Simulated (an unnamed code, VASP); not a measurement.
# SnPt in two plane-wave programs

One calculation is typed for both programs; each brings its own data sets and cutoff. How far apart do they land?

Main program and level: unnamed code; plane waves, with VASP 6.6.1 beside it; relaxation of cell and atoms at LDA.

### Step 1. Starting point

Symmetry: P6_3/mmc, No. 194, hexagonal system. The conventional cell has a = 4.108 Å, b = 4.108 Å, c = 5.450 Å, α = 90.00°, β = 90.00°, γ = 120.00°. Nearest to Sn lie 6 Pt at 2.74 Å. Nearest to Pt lie 2 Pt at 2.73 Å and 6 Sn at 2.74 Å. Farther neighbours are not listed.

Structure file:

```xyz
4
Lattice="4.1080 0.0000 0.0000 -2.0540 3.5576 0.0000 0.0000 0.0000 5.4500" Properties=species:S:1:pos:R:3 pbc="T T T"
Sn    0.0000    2.3718    1.3625
Sn    2.0540    1.1859    4.0875
Pt    0.0000    0.0000    0.0000
Pt    0.0000    0.0000    2.7250
```

### Step 2. VASP: relaxation of cell and atoms, LDA

The relaxed volume is the usual yardstick between codes: its relative difference is about their pressure difference at one cell divided by the bulk modulus.

Lines of VASP's logs that name or quote its potential files are left out.

INCAR reads:

```
SYSTEM = SnPt
PREC = Accurate
ENCUT = 520
EDIFF = 1E-06
NELM = 100
ISMEAR = -1
SIGMA = 0.05
LREAL = .FALSE.
ALGO = Normal
GGA = CA
NBANDS = 30
LORBIT = 11
LWAVE = .FALSE.
LCHARG = .FALSE.
KPAR = 2
IBRION = 2
NSW = 60
ISIF = 3
EDIFFG = -0.01
```

POSCAR reads:

```
SnPt
1.0
    4.1080000000      0.0000000000      0.0000000000
   -2.0540000000      3.5576323587      0.0000000000
    0.0000000000      0.0000000000      5.4500000000
Sn Pt
2 2
Direct
    0.3333333333      0.6666666667      0.2500000000
    0.6666666667      0.3333333333      0.7500000000
    0.0000000000      0.0000000000      0.0000000000
    0.0000000000      0.0000000000      0.5000000000
```

KPOINTS reads:

```
Automatic mesh
0
Gamma
6 6 4
0 0 0
```

PAW data sets: Sn_d and Pt (PBE family, release 64).

The run is started by

```console
> mpirun -np 2 vasp_std
```

Numbers of over 12 decimals in the logs are rounded to 6 here.

Log:

```text
[banner, memory and clock lines left out]
running    2 mpi-ranks, on    1 nodes
 distrk:  each k-point on    1 cores,    2 groups
 distr:  one band on    1 cores,    1 groups

 POSCAR found type information on POSCAR SnPt
 POSCAR found :  2 types and       4 ions
|                                                                             |
|               ----> ADVICE to this user running VASP <----                  |
|                                                                             |
|     You enforced a specific xc type in the INCAR file but a different       |
|     [... a line on the potential file left out ...]
|     I HOPE YOU KNOW WHAT YOU ARE DOING!                                     |
|                                                                             |

 LDA part: xc-table for (Slater(with rela. corr.)+CA(PZ))
 , standard interpolation
 POSCAR, INCAR and KPOINTS ok, starting setup
 FFT: planning ... GRIDC
 FFT: planning ... GRID_SOFT
 FFT: planning ... GRID
 WAVECAR not read
 entering main loop
       N       E                     dE             d eps       ncg     rms          rms(c)
DAV:   1     0.487720847900E+03    0.48772E+03   -0.23237E+04  1338   0.239E+03
DAV:   2     0.361467851255E+02   -0.45157E+03   -0.43117E+03  1278   0.622E+02
DAV:   3    -0.250441922760E+02   -0.61191E+02   -0.58080E+02  1412   0.179E+02
DAV:   4    -0.274941952782E+02   -0.24500E+01   -0.24340E+01  1472   0.384E+01
DAV:   5    -0.275729009400E+02   -0.78706E-01   -0.78648E-01  1672   0.712E+00    0.135E+01
DAV:   6    -0.266555497715E+02    0.91735E+00   -0.33313E+00  1374   0.123E+01    0.511E+00
DAV:   7    -0.265174799547E+02    0.13807E+00   -0.26937E-01  1604   0.564E+00    0.294E+00
DAV:   8    -0.264796027508E+02    0.37877E-01   -0.84569E-02  1570   0.232E+00    0.376E-01
DAV:   9    -0.264782215546E+02    0.13812E-02   -0.58199E-03  1588   0.880E-01    0.181E-01
DAV:  10    -0.264779696496E+02    0.25190E-03   -0.11305E-03  1596   0.390E-01    0.415E-02
DAV:  11    -0.264779661217E+02    0.35279E-05   -0.52495E-05  1536   0.573E-02    0.193E-02
DAV:  12    -0.264779647723E+02    0.13494E-05   -0.69357E-06  1464   0.288E-02    0.249E-03
DAV:  13    -0.264779648102E+02   -0.37866E-07   -0.48659E-07   768   0.495E-03
   1 F= -.26477965E+02 E0= -.26469425E+02  d E =-.264780E+02
[...]
2 F= -.26464685E+02 E0= -.26456740E+02  d E =0.132803E-01
[...]
3 F= -.26483535E+02 E0= -.26475235E+02  d E =-.557017E-02
[...]
4 F= -.26483534E+02 E0= -.26475239E+02  d E =-.556951E-02
 curvature:  -0.17 expect dE=-0.430E-04 dE for cont linesearch -0.270E-05
 ZBRENT: accuracy reached
 trial: gam= 0.03115 g(F)=  0.176E-47 g(S)=  0.257E-03 ort =-0.706E-03 (trialstep = 0.873E+00)
 search vector abs. value=  0.243E-03
 bond charge predicted
       N       E                     dE             d eps       ncg     rms          rms(c)
DAV:   1    -0.264844072586E+02   -0.87221E-03   -0.28845E-02  1362   0.124E+00    0.156E-01
DAV:   2    -0.264838336226E+02    0.57364E-03   -0.13749E-03  1440   0.417E-01    0.812E-02
DAV:   3    -0.264836754652E+02    0.15816E-03   -0.16700E-04  1792   0.160E-01    0.387E-02
DAV:   4    -0.264836309521E+02    0.44513E-04   -0.75073E-05  1970   0.102E-01    0.792E-03
DAV:   5    -0.264836313064E+02   -0.35431E-06   -0.15688E-05  1386   0.349E-02    0.266E-03
DAV:   6    -0.264836312652E+02    0.41235E-07   -0.44271E-07   630   0.633E-03
   5 F= -.26483631E+02 E0= -.26475421E+02  d E =-.969493E-04
 trial-energy change:   -0.000097  1 .order   -0.000103   -0.000205   -0.000001
 step:   0.8783(harm=  0.8773)  dis= 0.00000  next Energy=   -26.483631 (dE=-0.970E-04)
 reached required accuracy - stopping structural energy minimisation
```

From OUTCAR (step 2):

```text
ion  position               nearest neighbor table
   1  0.333  0.667  0.250-   3 2.74   4 2.74   3 2.74   4 2.74   3 2.74   4 2.74   2 3.61   2 3.61
                             2 3.61   2 3.61   2 3.61   2 3.61
   2  0.667  0.333  0.750-   3 2.74   4 2.74   3 2.74   4 2.74   3 2.74   4 2.74   1 3.61   1 3.61
                             1 3.61   1 3.61   1 3.61   1 3.61
   3  0.000  0.000  0.000-   4 2.73   4 2.73   1 2.74   2 2.74   1 2.74   2 2.74   2 2.74   1 2.74

  LATTYP: Found a hexagonal cell.
 ALAT       =     4.1080000000
 C/A-ratio  =     1.3266796495

 Subroutine GETGRP returns: Found 24 space group operations
 (whereof 12 operations were pure point group operations)

The static configuration has the point symmetry D_3d.
 The point group associated with its full space group is D_6h.

 Found     21 irreducible k-points:

   k-points           NKPTS =     21   k-points in BZ     NKDIM =     21   number of bands    NBANDS=     30

   dimension x,y,z NGX =    32 NGY =   32 NGZ =   42
   dimension x,y,z NGXF=    64 NGYF=   64 NGZF=   84

   ENCUT  =  520.0 eV  38.22 Ry    6.18 a.u.   7.64  7.64 10.13*2*pi/ulx,y,z

   NELECT =      48.0000    total number of electrons

 k-points in reciprocal lattice and weights: Automatic mesh
   0.00000000  0.00000000  0.00000000       0.007
   0.16666667 -0.00000000  0.00000000       0.042
   0.33333333  0.00000000  0.00000000       0.042
   0.50000000 -0.00000000  0.00000000       0.021
   0.16666667  0.16666667  0.00000000       0.042
   0.33333333  0.16666667  0.00000000       0.083
   0.33333333  0.33333333  0.00000000       0.014
   0.00000000  0.00000000  0.25000000       0.014
   0.16666667 -0.00000000  0.25000000       0.083
[...]
0.33333333  0.16666667  0.50000000       0.083
   0.33333333  0.33333333  0.50000000       0.014

 average (electrostatic) potential at core
       1 -96.8387       2 -96.8387       3 -64.3272       4 -64.3272

 E-fermi :   9.7410

 k-point     1 :       0.0000    0.0000    0.0000
  band No.  band energies     occupation
    ...
     18       5.5230      2.00000
     19       6.4916      2.00000
     20       6.4916      2.00000
     21       7.8274      2.00000
     22       7.8274      2.00000
     23      11.0710      0.00000
     24      11.5219      0.00000
     25      11.5219      0.00000
     26      13.5641      0.00000
     27      14.5526      0.00000
    ...

 k-point     2 :       0.1667   -0.0000    0.0000
  band No.  band energies     occupation
    ...
     19       6.2660      2.00000
     20       6.5864      2.00000
     21       7.7823      2.00000
     22       7.8329      2.00000
     23       9.4500      1.99408
     24      10.6907      0.00000
     25      10.8575      0.00000
     26      12.9131      0.00000
     27      14.4806      0.00000
     28      15.1284      0.00000
    ...

 k-point     3 :       0.3333    0.0000    0.0000
  band No.  band energies     occupation
    ...
     21       7.3675      2.00000
     22       7.7075      2.00000
     23       7.8476      2.00000
     24       9.1546      1.99998
     25       9.7865      0.57429
     26      11.6544      0.00000
     27      13.0294      0.00000
     28      14.8313      0.00000
     29      15.8975      0.00000
     30      16.3796      0.00000

  Total        0.0186891      0.0186891      0.0266490      0.0000000      0.0000000      0.0000000
  in kB        0.3801549      0.3801549      0.5420686      0.0000000      0.0000000      0.0000000
  external PRESSURE =       0.4341262 kB  Pullay stress =       0.0000000 kB

  energy-cutoff  :      520.00
  volume of cell :       78.77
      direct lattice vectors                 reciprocal lattice vectors
     4.098525809  0.000000000  0.000000000     0.243990168  0.140867789 -0.000000000
    -2.049262904  3.549427468 -0.000000000     0.000000000  0.281735578  0.000000000
     0.000000000  0.000000000  5.414421728    -0.000000000  0.000000000  0.184691930

 POSITION                                       TOTAL-FORCE (eV/Angst)
 -----------------------------------------------------------------------------------
     -0.00000      2.36628      1.35361         0.000000      0.000000      0.000000
      2.04926      1.18314      4.06082        -0.000000      0.000000     -0.000000
      4.09853      0.00000      0.00000        -0.000000      0.000000      0.000000
      4.09853      0.00000      2.70721        -0.000000      0.000000      0.000000
 -----------------------------------------------------------------------------------
    total drift:                               -0.000000      0.000000      0.000000

  FREE ENERGIE OF THE ION-ELECTRON SYSTEM (eV)
  ---------------------------------------------------
  free  energy   TOTEN  =       -26.4836312652 eV

  energy  without entropy=      -26.4672103013  energy(sigma->0) =      -26.47542078

 reached required accuracy - stopping structural energy minimisation

 total charge
# of ion       s       p       d       tot
------------------------------------------
    1        1.122   1.152  10.075  12.349
    2        1.122   1.152  10.075  12.349
    3        0.699   0.595   8.196   9.490
    4        0.699   0.595   8.196   9.490
--------------------------------------------------
tot          3.641   3.493  36.543  43.677

[... 3 further parts left out ...]
```

CONTCAR:

```
SnPt
   1.00000000000000
     4.0985258087145588    0.0000000000000000    0.0000000000000000
    -2.0492629043572794    3.5494274683668179   -0.0000000000000000
     0.0000000000000000    0.0000000000000000    5.4144217279860358
  Sn              Pt
     2     2
Direct
     0.3333333332999970    0.6666666667000030    0.2500000000000000
     0.6666666667000030    0.3333333332999970    0.7500000000000000
     1.0000000000000000    0.0000000000000000    0.0000000000000000
     1.0000000000000000    0.0000000000000000    0.5000000000000000
```

The PAW data sets were made with PBE, though LDA sets exist; this is a small mismatch. The run keeps the 24 symmetry operations of its start, so it cannot find a distortion of lower symmetry.

### Step 3. The unnamed code: relaxation of cell and atoms, LDA

The unnamed code runs on its default PAW (the set named soft_2) files.

The same cell, functional (in two slightly different forms), mesh and smearing now go to the unnamed code, which takes its cutoff from its data sets.

input.yaml reads:

```yaml
crystal:
  lattice:
    - [4.108, 0.0, 0.0]
    - [-2.054, 3.5576323587, 0.0]
    - [0.0, 0.0, 5.45]
  atoms:
    - { symbol: Sn, position: [0.3333333333, 0.6666666667, 0.25] }
    - { symbol: Sn, position: [0.6666666667, 0.3333333333, 0.75] }
    - { symbol: Pt, position: [0.0, 0.0, 0.0] }
    - { symbol: Pt, position: [0.0, 0.0, 0.5] }
hamiltonian:
  xc: lda
  pseudopotentials: { kind: paw }
kpoints:
  mp_grid: { grid: [6, 6, 4] }
scf:
  occupations: { method: fermi_dirac, width: 0.05 }
relax:
  f_tol: 0.01
  max_steps: 60
  cell: { stress_tol: 0.05 }
output:
  forces: true
  stress: true
```

The run is started by

```console
> dft run input.yaml --threads 4 --pin off --max-ram 9216MiB --backend cpu --events-out ev --progress --plain --runs-dir out
```

Log:

```text
Engine: dft, aarch64-unknown-linux-gnu
Pseudopotentials: kind: paw
Pseudopotential: Sn, paw, valence charge 14, recommended cutoff 420 eV (normal), Sn.paw
Pseudopotential: Pt, paw, valence charge 18, recommended cutoff 420 eV (normal), Pt.paw
Functional definition: SPW92
  exchange = slater_x
  correlation = pw_c
Crystal: 4 atoms, lattice volume = 79.650 Å³
Basis set: ecut = 420 eV, 1555 PW (Γ)
Bands: 39, of which v1, the nominal top of the filled ones, is band 32 counted from 1 (31 counted from 0)
Symmetry: 24 space group operations
Space group: P63/mmc (ITA 194), of the structure as read, at distance tolerance 4.3e-5 Å
k-points: 21 of 144
Non-local potential: Sn, projectors of the file, l = 0: 2, l = 1: 2, l = 2: 2, l = 3: 2
Non-local potential: Pt, projectors of the file, l = 0: 3, l = 1: 2, l = 2: 2, l = 3: 1
PAW form: soft (Blöchl's): semilocal exchange-correlation on the pseudo side does not see the compensation charge
PAW frozen core: Sn, regenerated for the run's functional, and the local potential with it (the file was generated under x = pbe(κ = 0.804, μ = 0.219515), c = pbe(β = 0.066725))
PAW frozen core: Pt, regenerated for the run's functional, and the local potential with it (the file was generated under x = pbe(κ = 0.804, μ = 0.219515), c = pbe(β = 0.066725))
PAW one-centre angular grid: Sn, 590 points (default); XC on 64 Gauss nodes
PAW one-centre angular grid: Pt, 590 points (default); XC on 64 Gauss nodes
Initial density: superposition of atomic densities (neutral atoms: chi_scale 0, normalization atom), corrected by the library's trained network
Initial wavefunctions: pseudopotential atomic-orbital guess
Functional: x = slater, c = lda
SCF iter   1: F=—  HF=-36251.402753 eV  |F-HF|=—  |Δ(HF+E_count)|=         —  Δρ=7.59e-3  dr2=2.97e-2  ethr=1.77e-3  ⟨swp⟩=6.8  Hψ=3326  notcnv=0  defer=2
preconditioner: auto → LDOS  [metal: Δε(μ)=0.089 eV  Ē_g=15.723 eV  σ=0.050 eV  W_gap=0.41  n_scr=22 (ndim 8)  ℏωp=28.8 eV  f_vac=0.012  D(μ)=2.10/eV (n_scr^D=20)  β→1.0]
SCF iter   2: F=—  HF=-36251.396981 eV  |F-HF|=—  |Δ(HF+E_count)|=   5.77e-3  Δρ=3.39e-3  dr2=7.38e-3  ethr=4.65e-5  ⟨swp⟩=2.0  Hψ=1609  notcnv=0  defer=29
SCF iter   3: F=—  HF=-36251.392347 eV  |F-HF|=—  |Δ(HF+E_count)|=   4.63e-3  Δρ=7.48e-4  dr2=2.60e-4  ethr=1.15e-5  ⟨swp⟩=2.0  Hψ=1412  notcnv=0  defer=29
SCF iter   4: F=—  HF=-36251.392241 eV  |F-HF|=—  |Δ(HF+E_count)|=   1.06e-4  Δρ=9.42e-5  dr2=5.09e-6  ethr=4.06e-7  ⟨swp⟩=2.4  Hψ=1416  notcnv=0  defer=29
SCF iter   5: F=—  HF=-36251.392237 eV  |F-HF|=—  |Δ(HF+E_count)|=   3.71e-6  Δρ=1.96e-5  dr2=2.79e-7  ethr=7.96e-9  ⟨swp⟩=2.3  Hψ=1384  notcnv=0  defer=29
SCF iter   6: F=-36251.392237 eV  HF=-36251.392237 eV  |F-HF|=2.71e-9  |Δ(HF+E_count)|=   6.05e-8  Δρ=3.65e-6  dr2=6.94e-9  ethr=1.56e-10  ⟨swp⟩=4.9  Hψ=2949  notcnv=0
SCF 1 converged in 6 iterations: F = -36251.392237 eV  dr2 = 6.94e-9
  greatest PAW one-centre occupation: 1.000 electrons in one spin orbital (limit 2), on the Pt atom at site 3 (counted from 0), in its partial waves of l = 0
relax step   1: F+E_penalty+E_count = -36251.39223712 eV  Δ(F+E_penalty+E_count) = +0.000e0 eV  max|allowed force component| = 4.626e-18 eV/Å  Δτ_max = 0.0000 Å  P = -2.482 GPa  Ω = 79.650 Å³  (6 SCF iters, dr2 threshold 1.00e-7 eV, accepted)
[...]
relax step   2: F+E_penalty+E_count = -36251.36626546 eV  Δ(F+E_penalty+E_count) = +2.597e-2 eV  max|allowed force component| = 9.252e-18 eV/Å  Δτ_max = 0.0000 Å  P = +5.147 GPa  Ω = 76.177 Å³  energy of the carried Pulay correction = +1.693e-3 eV  (6 SCF iters, dr2 threshold 4.00e-7 eV, rejected (line search))
[...]
relax step   3: F+E_penalty+E_count = -36251.40366625 eV  Δ(F+E_penalty+E_count) = -1.143e-2 eV  max|allowed force component| = 4.048e-18 eV/Å  Δτ_max = 0.0000 Å  P = -0.177 GPa  Ω = 78.486 Å³  energy of the carried Pulay correction = +5.594e-4 eV  (7 SCF iters, accepted)
[...]
relax step   4: F+E_penalty+E_count = -36251.40376583 eV  Δ(F+E_penalty+E_count) = -9.958e-5 eV  max|allowed force component| = 7.626e-30 eV/Å  Δτ_max = 0.0000 Å  P = -0.003 GPa  Ω = 78.407 Å³  energy of the carried Pulay correction = +5.972e-4 eV  (3 SCF iters, dr2 threshold 2.02e-7 eV, accepted)
[...]
relax step   5: F+E_penalty+E_count = -36251.40318396 eV  Δ(F+E_penalty+E_count) = +5.819e-4 eV  max|allowed force component| = 4.048e-18 eV/Å  Δτ_max = 0.0000 Å  P = +0.001 GPa  Ω = 78.407 Å³  stress off target by 4.68e-3 GPa  SCF on the basis re-selected at this cell (its energy is not comparable with the rows above)  (4 SCF iters)
basis re-selected at this cell: Δ(F+E_penalty+E_count) = +5.819e-4 eV, ΔP = +0.004 GPa vs the last step (what re-selecting the basis moved, of the pressure what is left beyond the Pulay correction that the steps carried, after the strain that the cell walked since its last selection, with what the two solves' SCF thresholds leave and, on support functions, any second-order correction that the steps lacked; it is no m [...]
SCF converged after 4 iterations
Free energy (F): -36251.403184 eV
Harris-Foulkes:  -36251.403184 eV  (|F-HF|=2.18e-11)
Internal energy: -36251.386919 eV  (E = F + TS)
E sigma→0 (E₀):  -36251.395051 eV
Entropy (-TS):   -0.016265 eV (-4.066 meV/atom)
Fermi energy:    16.324146 eV
--- Per-component energies (eV) ---
  E_band       = -535.610315
  E_kinetic    = 1661.871146
  E_local      = -5427.114210  (includes V_loc(G=0)·N_el)
  E_nonlocal   = 359.018313
  E_hartree    = 2494.555865
  E_xc         = -1281.032483
  E_vxc        = -806.172256  (∫ρ·V_xc dr)
  E_paw        = -26352.534477  (= ΣΔE_a)
  E_vpaw       = -1312.325363  (= ΣTr[D̂ρ^β])
  E_aug_tail   = 0.000366  (compensation charges beyond the density's cutoff)
  E_ewald      = -7707.928976
  E_core_change = 1.777535  (= ΣΔE_core)
  E_smearing   = -0.016265  (= −TS)
  E_closure    = 0.000000  (closes the sum)
  Σ components = -36251.403184   (vs F -36251.403184, Δ=0.00e0)
--- Forces (eV/Å), atoms counted from 1 ---
  atom   1  Sn     0.00000000    -0.00000000     0.00000000
  atom   2  Sn    -0.00000000     0.00000000     0.00000000
  atom   3  Pt     0.00000000     0.00000000     0.00000000
  atom   4  Pt     0.00000000    -0.00000000     0.00000000
  max |Σ_I F_I| component: 2.31e-18 eV/Å
--- Stress (GPa, compression-positive) ---
       -0.001206       0.000000       0.000000
        0.000000      -0.001206      -0.000000
        0.000000      -0.000000       0.004679
  P = ⅓ Tr σ = 0.0008 GPa (0.008 kbar)
--- Relaxed structure (4 steps of the walk, 3 accepted, 1 SCFs on fresh bases) ---
  F+E_penalty+E_count = -36251.40318396 eV   max|allowed force component| = 4.048e-18 eV/Å   (the final SCF, on the basis selected at the relaxed cell)
  cell:  # Å, volume = 78.4073 Å³
    - [4.093122, 0.0, 0.0]
    - [-2.046561, 3.544748, 0]
    - [0.0, 0, 5.404017]
  atoms:
    - { symbol: Sn, position: [0.333333, 0.666667, 0.25] }
    - { symbol: Sn, position: [0.666667, 0.333333, 0.750000] }
    - { symbol: Pt, position: [0, 0, 0] }
    - { symbol: Pt, position: [0, 0, 0.5] }
```

Run time: 8.9 s. Hardware: 4 threads of Arm Neoverse N1, shared host; peak memory 0.41 GiB.

### Step 4. Side by side

Known differences besides the PAW data sets themselves: the two LDA forms differ slightly; both relaxations stop at a tolerance, which leaves soft axes loose, and VASP keeps its plane-wave basis; the data sets hold 64 valence electrons in the unnamed code (default PAW (the set named soft_2) files) and 48 in VASP; the cutoff is 420 eV in the unnamed code and 520 eV in VASP; the unnamed code makes its cores anew for this functional, VASP keeps those of its PBE data sets; the unnamed code adds a Pulay correction to the stress that steers its cell, VASP none. Total energies have different zeros and are not compared.

The two programs side by side:

```csv
quantity,unnamed code,VASP,difference
volume (Å³),78.41,78.77,-0.46 %
"edge a after relaxation, in the typed setting (Å)",4.093,4.098,-0.13 %
"edge c after relaxation, in the typed setting (Å)",5.404,5.414,-0.19 %
```

The walks stopped with 0.00 GPa left in the unnamed code and 0.04 GPa in VASP; each walk ends within a tolerance, so the volume difference is uncertain by about these residues over the bulk modulus, most in soft cells.

### Step 5. Results

```yaml
difference_in_volume_relaxation_of_cell_and_atoms_lda: -0.46 %
```

In words: The difference in volume is -0.46 % (relaxation of cell and atoms, LDA), within the 1.2 % picked in this series as the mark of a large difference, as far as the stopping tolerances let one tell. Differences of this kind measure data sets and numerical settings, not the functional's error against experiment.

[Lines on the potential files, build, host, timing and source positions are cut from VASP's logs without a mark.]

[Logs are printed without paths, hosts, clocks, repeated set-up lines and the standing remarks that a program may print on its own settings, such as how far it seeks lower states.]

[Hosts, paths, dates, database ids (printed as entryN), source tags and the programs' standing remarks are cut or masked in the printed files.]
